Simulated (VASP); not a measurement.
# LaC2 (I4/mmm) in VASP: a series of runs

Runs on LaC2. Level: r2SCAN. Tasks: single point.

Program: VASP 6.6.1. These are calculated values, not measurements. Logs are shortened: lines on timing, memory, paths and dates and some standing lists are left out, and cuts for length are marked.

## (1) The cell of the first run

It takes space group I4/mmm (No. 139, tetragonal). The conventional cell has a = 3.954 Å, b = 3.954 Å, c = 6.578 Å, α = 90.00°, β = 90.00°, γ = 90.00°. La (site symmetry 4/mmm) has 10 C at 2.65 to 2.87 Å within 3.5 Å. Within 1.7 Å of C (site symmetry 4mm) lie 1 C at 1.29 Å.

## (2) Single point, r2SCAN

POSCAR reads:

```
LaC2
1.0
   -1.9769927527      1.9769927527      3.2889488299
    1.9769927527     -1.9769927527      3.2889488299
    1.9769927527      1.9769927527     -3.2889488299
La C
1 2
Direct
    0.0000000000      0.0000000000      0.0000000000
    0.4021889661      0.4021889661      0.0000000000
    0.5978110339      0.5978110339      0.0000000000
```

INCAR.step1 reads:

```
SYSTEM = LaC2
PREC = Accurate ; ENCUT = 660
ISMEAR = -1 ; SIGMA = 0.1
LREAL = .False. ; LASPH = .True.
NELM = 200 ; NBANDS = 16
GGA = PE ; ALGO = Normal
EDIFF = 1E-5 ; LWAVE = .True.
LCHARG = .False. ; GGA_COMPAT = .False.
LMAXMIX = 6
```

INCAR.step2 reads:

```
SYSTEM = LaC2
PREC = Accurate ; ENCUT = 660
EDIFF = 1E-6 ; ISMEAR = -1
SIGMA = 0.1 ; LREAL = .False.
LASPH = .True. ; NELM = 200
ALGO = Normal ; ISIF = 2
LWAVE = .False. ; LCHARG = .False.
METAGGA = R2SCAN ; LMIXTAU = .True.
NBANDS = 16 ; ISTART = 1
GGA_COMPAT = .False. ; LMAXMIX = 6
```

KPOINTS reads:

```
regular mesh
0
Gamma
  10 10 10
  0 0 0
```

Potentials or basis: VASP PAW PBE potentials, release 64 (La, C).

Started as:

```bash
cat potpaw_PBE.64/La/POTCAR potpaw_PBE.64/C/POTCAR > POTCAR
cp INCAR.step1 INCAR
mpirun -np 1 vasp_std > vasp.out
cp INCAR.step2 INCAR
mpirun -np 1 vasp_std > vasp.out
```

OUTCAR:

```text
SYSTEM = LaC2
   PREC = Accurate
   ENCUT = 660
   EDIFF = 1E-6
   ISMEAR = -1
   LREAL = .False.
   LASPH = .True.
   NELM = 200
   ISIF = 2
   METAGGA = R2SCAN
   ISTART = 1

 ion  position               nearest neighbor table
   1  0.000  0.000  0.000-   2 2.65   3 2.65   3 2.87   2 2.87   3 2.87   3 2.87   3 2.87   2 2.87
                             2 2.87   2 2.87
   2  0.402  0.402  0.000-   3 1.29   1 2.65   1 2.87   1 2.87   1 2.87   1 2.87
   3  0.598  0.598  0.000-   2 1.29   1 2.65   1 2.87   1 2.87   1 2.87   1 2.87

  LATTYP: Found a body centered tetragonal cell.
 ALAT       =     3.9539855054
 C/A-ratio  =     1.6636119811

  Lattice vectors:

 A1 = (  -1.9769927527,   1.9769927527,   3.2889488299)
 A2 = (   1.9769927527,  -1.9769927527,   3.2889488299)
 A3 = (   1.9769927527,   1.9769927527,  -3.2889488299)

Analysis of symmetry for initial positions (statically):
=====================================================================
 Subroutine PRICEL returns:
 Original cell was already a primitive cell.

 Routine SETGRP: Setting up the symmetry group for a
 body centered tetragonal supercell.

 Subroutine GETGRP returns: Found 16 space group operations
 (whereof 16 operations were pure point group operations)
 out of a pool of 16 trial point group operations.

The static configuration has the point symmetry D_4h.

Analysis of symmetry for dynamics (positions and initial velocities):
=====================================================================
 Subroutine PRICEL returns:
 Original cell was already a primitive cell.

 Routine SETGRP: Setting up the symmetry group for a
 body centered tetragonal supercell.

 Subroutine GETGRP returns: Found 16 space group operations
 (whereof 16 operations were pure point group operations)
 out of a pool of 16 trial point group operations.

The dynamic configuration has the point symmetry D_4h.

 Subroutine INISYM returns: Found 16 space group operations
 (whereof 16 operations are pure point group operations),
 and found     1 'primitive' translations

----------------------------------------------------------------------------------------

                                     Primitive cell

  volume of cell :      51.4194

  direct lattice vectors                    reciprocal lattice vectors
    -1.976992753  1.976992753  3.288948830     0.000000000  0.252909374  0.152024256
     1.976992753 -1.976992753  3.288948830     0.252909374  0.000000000  0.152024256
     1.976992753  1.976992753 -3.288948830     0.252909374  0.252909374  0.000000000

  length of vectors
     4.316733151  4.316733151  4.316733151     0.295083931  0.295083931  0.357667867

  position of ions in fractional coordinates (direct lattice)
     0.000000000  0.000000000  0.000000000
     0.402188966  0.402188966  0.000000000
     0.597811034  0.597811034  0.000000000

  ion indices of the primitive-cell ions
   primitive index   ion index
                 1           1
                 2           2
                 3           3

----------------------------------------------------------------------------------------

 KPOINTS: regular mesh

Automatic generation of k-mesh.
 Grid dimensions read from file:
 generate k-points for:   10   10   10

 Generating k-lattice:

  Cartesian coordinates                     Fractional coordinates (reciprocal lattice)
     0.000000000  0.025290937  0.015202426     0.100000000  0.000000000  0.000000000
     0.025290937  0.000000000  0.015202426     0.000000000  0.100000000  0.000000000
     0.025290937  0.025290937  0.000000000     0.000000000  0.000000000  0.100000000

  Length of vectors
     0.029508393  0.029508393  0.035766787

  Shift w.r.t. Gamma in fractional coordinates (k-lattice)
     0.000000000  0.000000000  0.000000000

 Subroutine IBZKPT returns following result:
 ===========================================

 Found    102 irreducible k-points:

 Following reciprocal coordinates:
            Coordinates               Weight
  0.000000  0.000000  0.000000      1.000000
[... 52 lines left out ...]
      6       0.9628      2.00000
[... 8 lines left out ...]
     15      10.2540      0.00000
     16      10.2557      0.00000

 k-point     4 :       0.3000    0.0000   -0.0000
  band No.  band energies     occupation
      1     -26.3669      2.00000
      2     -10.6199      2.00000
      3      -9.5033      2.00000
      4      -9.4837      2.00000
      5      -7.3687      2.00000
      6       0.5704      2.00000
[... 8 lines left out ...]
     15      10.2721      0.00000
     16      10.2775      0.00000

 k-point     5 :       0.4000    0.0000   -0.0000
  band No.  band energies     occupation
      1     -26.3477      2.00000
      2     -10.8818      2.00000
      3      -9.5214      2.00000
      4      -9.4933      2.00000
      5      -7.1119      2.00000
      6       0.3097      2.00000
[... 8 lines left out ...]
     15      10.2776      0.00000
     16      10.3040      0.00000

 k-point     6 :       0.5000    0.0000   -0.0000
  band No.  band energies     occupation
      1     -26.3404      2.00000
      2     -10.9731      2.00000
      3      -9.5356      2.00000
      4      -9.4895      2.00000
      5      -7.0222      2.00000
      6       0.2176      2.00000
[... 8 lines left out ...]
     15      10.2784      0.00000
     16      10.3168      0.00000
[... 267 lines left out ...]
 k-point    21 :      -0.3000    0.2000    0.0000
  band No.  band energies     occupation
      1     -26.3560      2.00000
      2     -10.4664      2.00000
      3      -9.7033      2.00000
      4      -9.4824      2.00000
      5      -7.5442      2.00000
      6       1.3443      2.00000
[... 8 lines left out ...]
     15      10.1647      0.00000
     16      10.3854      0.00000

 k-point    22 :      -0.2000    0.2000    0.0000
  band No.  band energies     occupation
      1     -26.3756      2.00000
      2     -10.2788      2.00000
      3      -9.6797      2.00000
      4      -9.4410      2.00000
      5      -7.6376      2.00000
      6       1.6289      2.00000
[... 8 lines left out ...]
     15      10.2169      0.00000
     16      10.3482      0.00000

 k-point    23 :       0.3000    0.3000   -0.0000
  band No.  band energies     occupation
      1     -26.3253      2.00000
      2     -10.4805      2.00000
      3      -9.9537      2.00000
      4      -9.5763      2.00000
      5      -7.5749      2.00000
      6       0.5315      2.00000
[... 8 lines left out ...]
     15      10.1719      0.00000
     16      10.2746      0.00000

 k-point    24 :       0.4000    0.3000   -0.0000
  band No.  band energies     occupation
      1     -26.3148      2.00000
      2     -10.4607      2.00000
      3      -9.9638      2.00000
      4      -9.6037      2.00000
      5      -7.7396      2.00000
      6       0.7719      2.00000
[... 8 lines left out ...]
     15      10.1696      0.00000
     16      10.3040      0.00000

 [... further k-points ...]

------------------------ aborting loop because EDIFF is reached ----------------------------------------

  FORCE on cell =-STRESS in cart. coord.  units (eV):
  Direction    XX          YY          ZZ          XY          YZ          ZX
  --------------------------------------------------------------------------------------
  -------------------------------------------------------------------------------------
  Total       -0.1293945     -0.1293945      0.0512793      0.0000000     -0.0000000      0.0000000
  in kB       -4.0318007     -4.0318007      1.5978111      0.0000000     -0.0000000      0.0000000
  external PRESSURE =      -2.1552635 kB  Pullay stress =       0.0000000 kB

 VOLUME and BASIS-vectors are now :
 -----------------------------------------------------------------------------
  energy-cutoff  :      660.00
  volume of cell :       51.42
      direct lattice vectors                 reciprocal lattice vectors
    -1.976992753  1.976992753  3.288948830     0.000000000  0.252909374  0.152024256
     1.976992753 -1.976992753  3.288948830     0.252909374  0.000000000  0.152024256
     1.976992753  1.976992753 -3.288948830     0.252909374  0.252909374  0.000000000

 POSITION                                       TOTAL-FORCE (eV/Angst)
 -----------------------------------------------------------------------------------
      0.00000      0.00000      0.00000        -0.000000     -0.000000     -0.000000
      0.00000      0.00000      2.64556        -0.000000     -0.000000     -0.186183
      0.00000      0.00000      3.93234         0.000000      0.000000      0.186183
 -----------------------------------------------------------------------------------
    total drift:                               -0.000000      0.000000     -0.000000

  FREE ENERGIE OF THE ION-ELECTRON SYSTEM (eV)
  ---------------------------------------------------
  free  energy   TOTEN  =       -50.6551692320 eV

  energy  without entropy=      -50.6225572019  energy(sigma->0) =      -50.63886322
```

It took 14 min on 1 thread of Intel Xeon 8259CL, shared host; peak memory 0.34 GiB.

Results:

| Item | Value |
| --- | --- |
| Free energy | -50.6552 eV |
| Pressure | -0.2 GPa |
| Largest force | 0.186 eV/Å |
| Band gap on the k mesh | zero (an odd number of electrons rules out a gap without spin polarisation) |

Forces on the atoms (eV/Å):
```
La   0.000  0.000  0.000
C    0.000  0.000 -0.186
C    0.000  0.000  0.186
```

Caveat: the PAW data sets were made with another functional, which shifts forces and pressure a little; spin-orbit coupling is left out, which moves the levels of the heavy elements.

## (3) Single point, r2SCAN

This run uses another cell than the first one, of 16.11 Å³/atom.

POSCAR reads:

```
LaC2
1.0
   -1.9366346400      1.9366346400      3.2218085900
    1.9366346400     -1.9366346400      3.2218085900
    1.9366346400      1.9366346400     -3.2218085900
La C
1 2
Direct
    0.0000000000      0.0000000000      0.0000000000
    0.4004750445      0.4004750445      0.0000000000
    0.5995249555      0.5995249555      0.0000000000
```

INCAR.step1 reads:

```
SYSTEM = LaC2
PREC     = Accurate       ! precision mode
ENCUT    = 660            ! plane-wave cutoff, eV
ISMEAR   = -1             ! smearing method
SIGMA    = 0.1            ! smearing width, eV
LREAL    = .FALSE.        ! projectors in reciprocal space
LASPH    = .TRUE.         ! aspherical terms in the spheres
NELM     = 200            ! most SCF steps
NBANDS   = 16             ! bands
GGA      = PE             ! functional
ALGO     = Normal         ! electronic algorithm
EDIFF    = 1E-5           ! SCF threshold, eV
LWAVE    = .TRUE.         ! write WAVECAR
LCHARG   = .FALSE.        ! write CHGCAR
GGA_COMPAT= .FALSE.      
LMAXMIX  = 6              ! l up to which the mixer works
```

INCAR.step2 reads:

```
SYSTEM = LaC2
PREC     = Accurate       ! precision mode
ENCUT    = 660            ! plane-wave cutoff, eV
EDIFF    = 1E-6           ! SCF threshold, eV
ISMEAR   = -1             ! smearing method
SIGMA    = 0.1            ! smearing width, eV
LREAL    = .FALSE.        ! projectors in reciprocal space
LASPH    = .TRUE.         ! aspherical terms in the spheres
NELM     = 200            ! most SCF steps
ALGO     = Normal         ! electronic algorithm
ISIF     = 2              ! what is computed and relaxed
LWAVE    = .FALSE.        ! write WAVECAR
LCHARG   = .FALSE.        ! write CHGCAR
METAGGA  = R2SCAN         ! meta-GGA
LMIXTAU  = .TRUE.       
NBANDS   = 16             ! bands
ISTART   = 1            
GGA_COMPAT= .FALSE.      
LMAXMIX  = 6              ! l up to which the mixer works
```

KPOINTS reads:

```
regular mesh
0
G
  12 12 12
  0 0 0
```

Potentials or basis: VASP PAW PBE potentials, release 64 (La, C).

Started as:

```bash
cat potpaw_PBE.64/La/POTCAR potpaw_PBE.64/C/POTCAR > POTCAR
cp INCAR.step1 INCAR
mpirun -np 1 vasp_std > vasp.out
cp INCAR.step2 INCAR
mpirun -np 1 vasp_std > vasp.out
```

Wall time 19 min (1 thread of Intel Xeon 8259CL, shared host); peak memory 0.39 GiB.

Results (log left out):

```yaml
Free_energy: -50.5938 eV
Pressure: 6.8 GPa
Largest_force: 0.186 eV/Å
Band_gap_on_the_k_mesh: zero (an odd number of electrons rules out a gap without spin polarisation)
```

Forces on the atoms (eV/Å):
```
La   0.000  0.000  0.000
C    0.000  0.000 -0.186
C    0.000  0.000  0.186
```

Stress tensor (GPa, compression positive):
```
5.43 0.00 0.00
0.00 5.43 0.00
0.00 0.00 9.69
```

Levels at points of the mesh, in eV from the Fermi level:
```
           k point  band 7  band 8  band 9  band 10  band 11  band 12  band 13  band 14
(0.00, 0.00, 0.00)   -5.28   -3.51   -3.51    -0.20    -0.20     0.72     2.40     3.17
(0.50, 0.00, 0.00)   -5.36   -5.02   -2.51     1.23     1.79     2.60     3.09     3.11
(0.50, 0.50, 0.00)   -3.93   -3.80   -3.32    -2.47     2.74     2.83     2.88     3.04
(0.50, 0.50, 0.50)   -3.69   -3.69   -3.10    -0.65     2.89     2.94     2.98     2.98
```

Caveat: the cell stands under pressure; the PAW data sets were made with another functional, which shifts forces and pressure a little; spin-orbit coupling is left out, which moves the levels of the heavy elements.

## (4) Single point, r2SCAN

This run uses another cell than the first one, of 16.45 Å³/atom.

POSCAR reads:

```
LaC2
1.0
   -1.9502733600      1.9502733600      3.2444981300
    1.9502733600     -1.9502733600      3.2444981300
    1.9502733600      1.9502733600     -3.2444981300
La C
1 2
Direct
    0.0000000000      0.0000000000      0.0000000000
    0.4010562290      0.4010562290      0.0000000000
    0.5989437710      0.5989437710      0.0000000000
```

INCAR.step1 reads:

```
ALGO = Normal
EDIFF = 1E-5
ENCUT = 660
GGA = PE
GGA_COMPAT = F
ISMEAR = -1
LASPH = T
LCHARG = F
LMAXMIX = 6
LREAL = F
LWAVE = T
NBANDS = 16
NELM = 200
PREC = Accurate
SIGMA = 0.1
```

INCAR.step2 reads:

```
ALGO = Normal
EDIFF = 1E-6
ENCUT = 660
GGA_COMPAT = F
ISIF = 2
ISMEAR = -1
ISTART = 1
LASPH = T
LCHARG = F
LMAXMIX = 6
LMIXTAU = T
LREAL = F
LWAVE = F
METAGGA = R2SCAN
NBANDS = 16
NELM = 200
PREC = Accurate
SIGMA = 0.1
```

KPOINTS reads:

```
k-points
0
Gamma
  12 12 12
```

Started as:

```bash
cat potpaw_PBE.64/La/POTCAR potpaw_PBE.64/C/POTCAR > POTCAR
cp INCAR.step1 INCAR
mpirun -np 1 vasp_std > vasp.out
cp INCAR.step2 INCAR
mpirun -np 1 vasp_std > vasp.out
```

Wall time 23 min (1 thread of Intel Xeon 8259CL, shared host); peak memory 0.4 GiB.

The run converged. Its results:

| Quantity | Value |
| --- | --- |
| Free energy | -50.6291 eV |
| Pressure | 4.3 GPa |
| Largest force | 0.192 eV/Å |
| Band gap on the k mesh | zero (an odd number of electrons rules out a gap without spin polarisation) |

Forces on the atoms (eV/Å):
```
La   0.000  0.000  0.000
C    0.000  0.000 -0.192
C    0.000  0.000  0.192
```

Stress tensor (GPa, compression positive):
```
3.38 0.00 0.00
0.00 3.38 0.00
0.00 0.00 6.18
```

Levels at points of the mesh, in eV from the Fermi level:
```tsv
k point	band 6	band 7	band 8	band 9	band 10	band 11	band 12	band 13	band 14	band 15
(0.00, 0.00, 0.00)	-5.58	-5.25	-3.54	-3.54	-0.18	-0.18	0.69	2.30	3.02	3.05
(0.50, 0.00, 0.00)	-7.30	-5.34	-4.99	-2.58	1.20	1.74	2.48	2.94	2.96	3.09
(0.50, 0.50, 0.00)	-5.68	-3.92	-3.88	-3.38	-2.41	2.61	2.69	2.74	2.90	3.00
(0.50, 0.50, 0.50)	-5.97	-3.72	-3.72	-3.11	-0.65	2.76	2.80	2.85	2.85	2.85
```

Caveat: the cell stands under pressure; the PAW data sets were made with another functional, which shifts forces and pressure a little; spin-orbit coupling is left out, which moves the levels of the heavy elements.

## (5) Single point, r2SCAN

This run uses another cell than the first one, of 16.80 Å³/atom.

POSCAR reads:

```
LaC2
1.0
   -1.9637239500      1.9637239500      3.2668746800
    1.9637239500     -1.9637239500      3.2668746800
    1.9637239500      1.9637239500     -3.2668746800
La C
1 2
Direct
    0.0000000000      0.0000000000      0.0000000000
    0.4016140356      0.4016140356      0.0000000000
    0.5983859644      0.5983859644      0.0000000000
```

INCAR.step1 reads:

```
SYSTEM = LaC2
PREC = Accurate ; ENCUT = 660
ISMEAR = -1 ; SIGMA = 0.1
LREAL = .False. ; LASPH = .True.
NELM = 200 ; NBANDS = 16
GGA = PE ; ALGO = Normal
EDIFF = 1E-5 ; LWAVE = .True.
LCHARG = .False. ; GGA_COMPAT = .False.
LMAXMIX = 6
```

INCAR.step2 reads:

```
SYSTEM = LaC2
PREC = Accurate ; ENCUT = 660
EDIFF = 1E-6 ; ISMEAR = -1
SIGMA = 0.1 ; LREAL = .False.
LASPH = .True. ; NELM = 200
ALGO = Normal ; ISIF = 2
LWAVE = .False. ; LCHARG = .True.
METAGGA = R2SCAN ; LMIXTAU = .True.
LELF = .True. ; LVHAR = .True.
NBANDS = 16 ; ISTART = 1
GGA_COMPAT = .False. ; LMAXMIX = 6
```

KPOINTS reads:

```
Automatic mesh
0
Gamma
  12 12 12
  0 0 0
```

Started as:

```bash
cat potpaw_PBE.64/La/POTCAR potpaw_PBE.64/C/POTCAR > POTCAR
cp INCAR.step1 INCAR
mpirun -np 1 vasp_std > vasp.out
cp INCAR.step2 INCAR
mpirun -np 1 vasp_std > vasp.out
```

It took 23 min on 1 thread of Intel Xeon 8259CL, shared host; peak memory 0.4 GiB.

It converged, with:

```yaml
Free_energy: -50.6485 eV
Pressure: 1.9 GPa
Largest_force: 0.182 eV/Å
Band_gap_on_the_k_mesh: zero (an odd number of electrons rules out a gap without spin polarisation)
```

Forces in eV/Å, atoms in the order of the input:
```
La   0.000  0.000  0.000
C    0.000  0.000 -0.182
C    0.000  0.000  0.182
```

Stress tensor (GPa, compression positive):
```
1.38 0.00 0.00
0.00 1.38 0.00
0.00 0.00 2.91
```

Levels at points of the mesh, in eV from the Fermi level:
```csv
k point,band 7,band 8,band 9,band 10,band 11,band 12,band 13,band 14
"(0.00, 0.00, 0.00)",-5.23,-3.56,-3.56,-0.17,-0.17,0.66,2.20,2.88
"(0.50, 0.00, 0.00)",-5.32,-4.97,-2.65,1.17,1.69,2.37,2.81,2.83
"(0.50, 0.50, 0.00)",-3.94,-3.92,-3.44,-2.35,2.50,2.57,2.62,2.77
"(0.50, 0.50, 0.50)",-3.76,-3.76,-3.13,-0.64,2.64,2.68,2.72,2.72
```

Caveat: the PAW data sets were made with another functional, which shifts forces and pressure a little; spin-orbit coupling is left out, which moves the levels of the heavy elements.

## (6) Overview

```tsv
cell	k mesh	gap on the mesh (eV)	pressure (GPa)	largest force (eV/Å)
a = 4.317 Å, angles 125.5, 125.5, 80.7°, 3 atoms	10 × 10 × 10	none	-0.2	0.19
a = 4.229 Å, angles 125.5, 125.5, 80.7°, 3 atoms	12 × 12 × 12	none	6.8	0.19
a = 4.258 Å, angles 125.5, 125.5, 80.7°, 3 atoms	12 × 12 × 12	none	4.3	0.19
a = 4.288 Å, angles 125.5, 125.5, 80.7°, 3 atoms	12 × 12 × 12	none	1.9	0.18
```

Alike in all rows: task single point; level r2SCAN; potentials or basis VASP PAW PBE potentials, release 64 (La, C); no spin polarisation; cutoff (eV) 660; smearing fermi-dirac 0.1 eV.

Caveats: the PAW data sets were made with another functional, which shifts forces and pressure a little; spin-orbit coupling is left out, which moves the levels of the heavy elements; the cell stands under pressure (at least some runs).

Absolute energies hang on the potentials; compare differences alone.
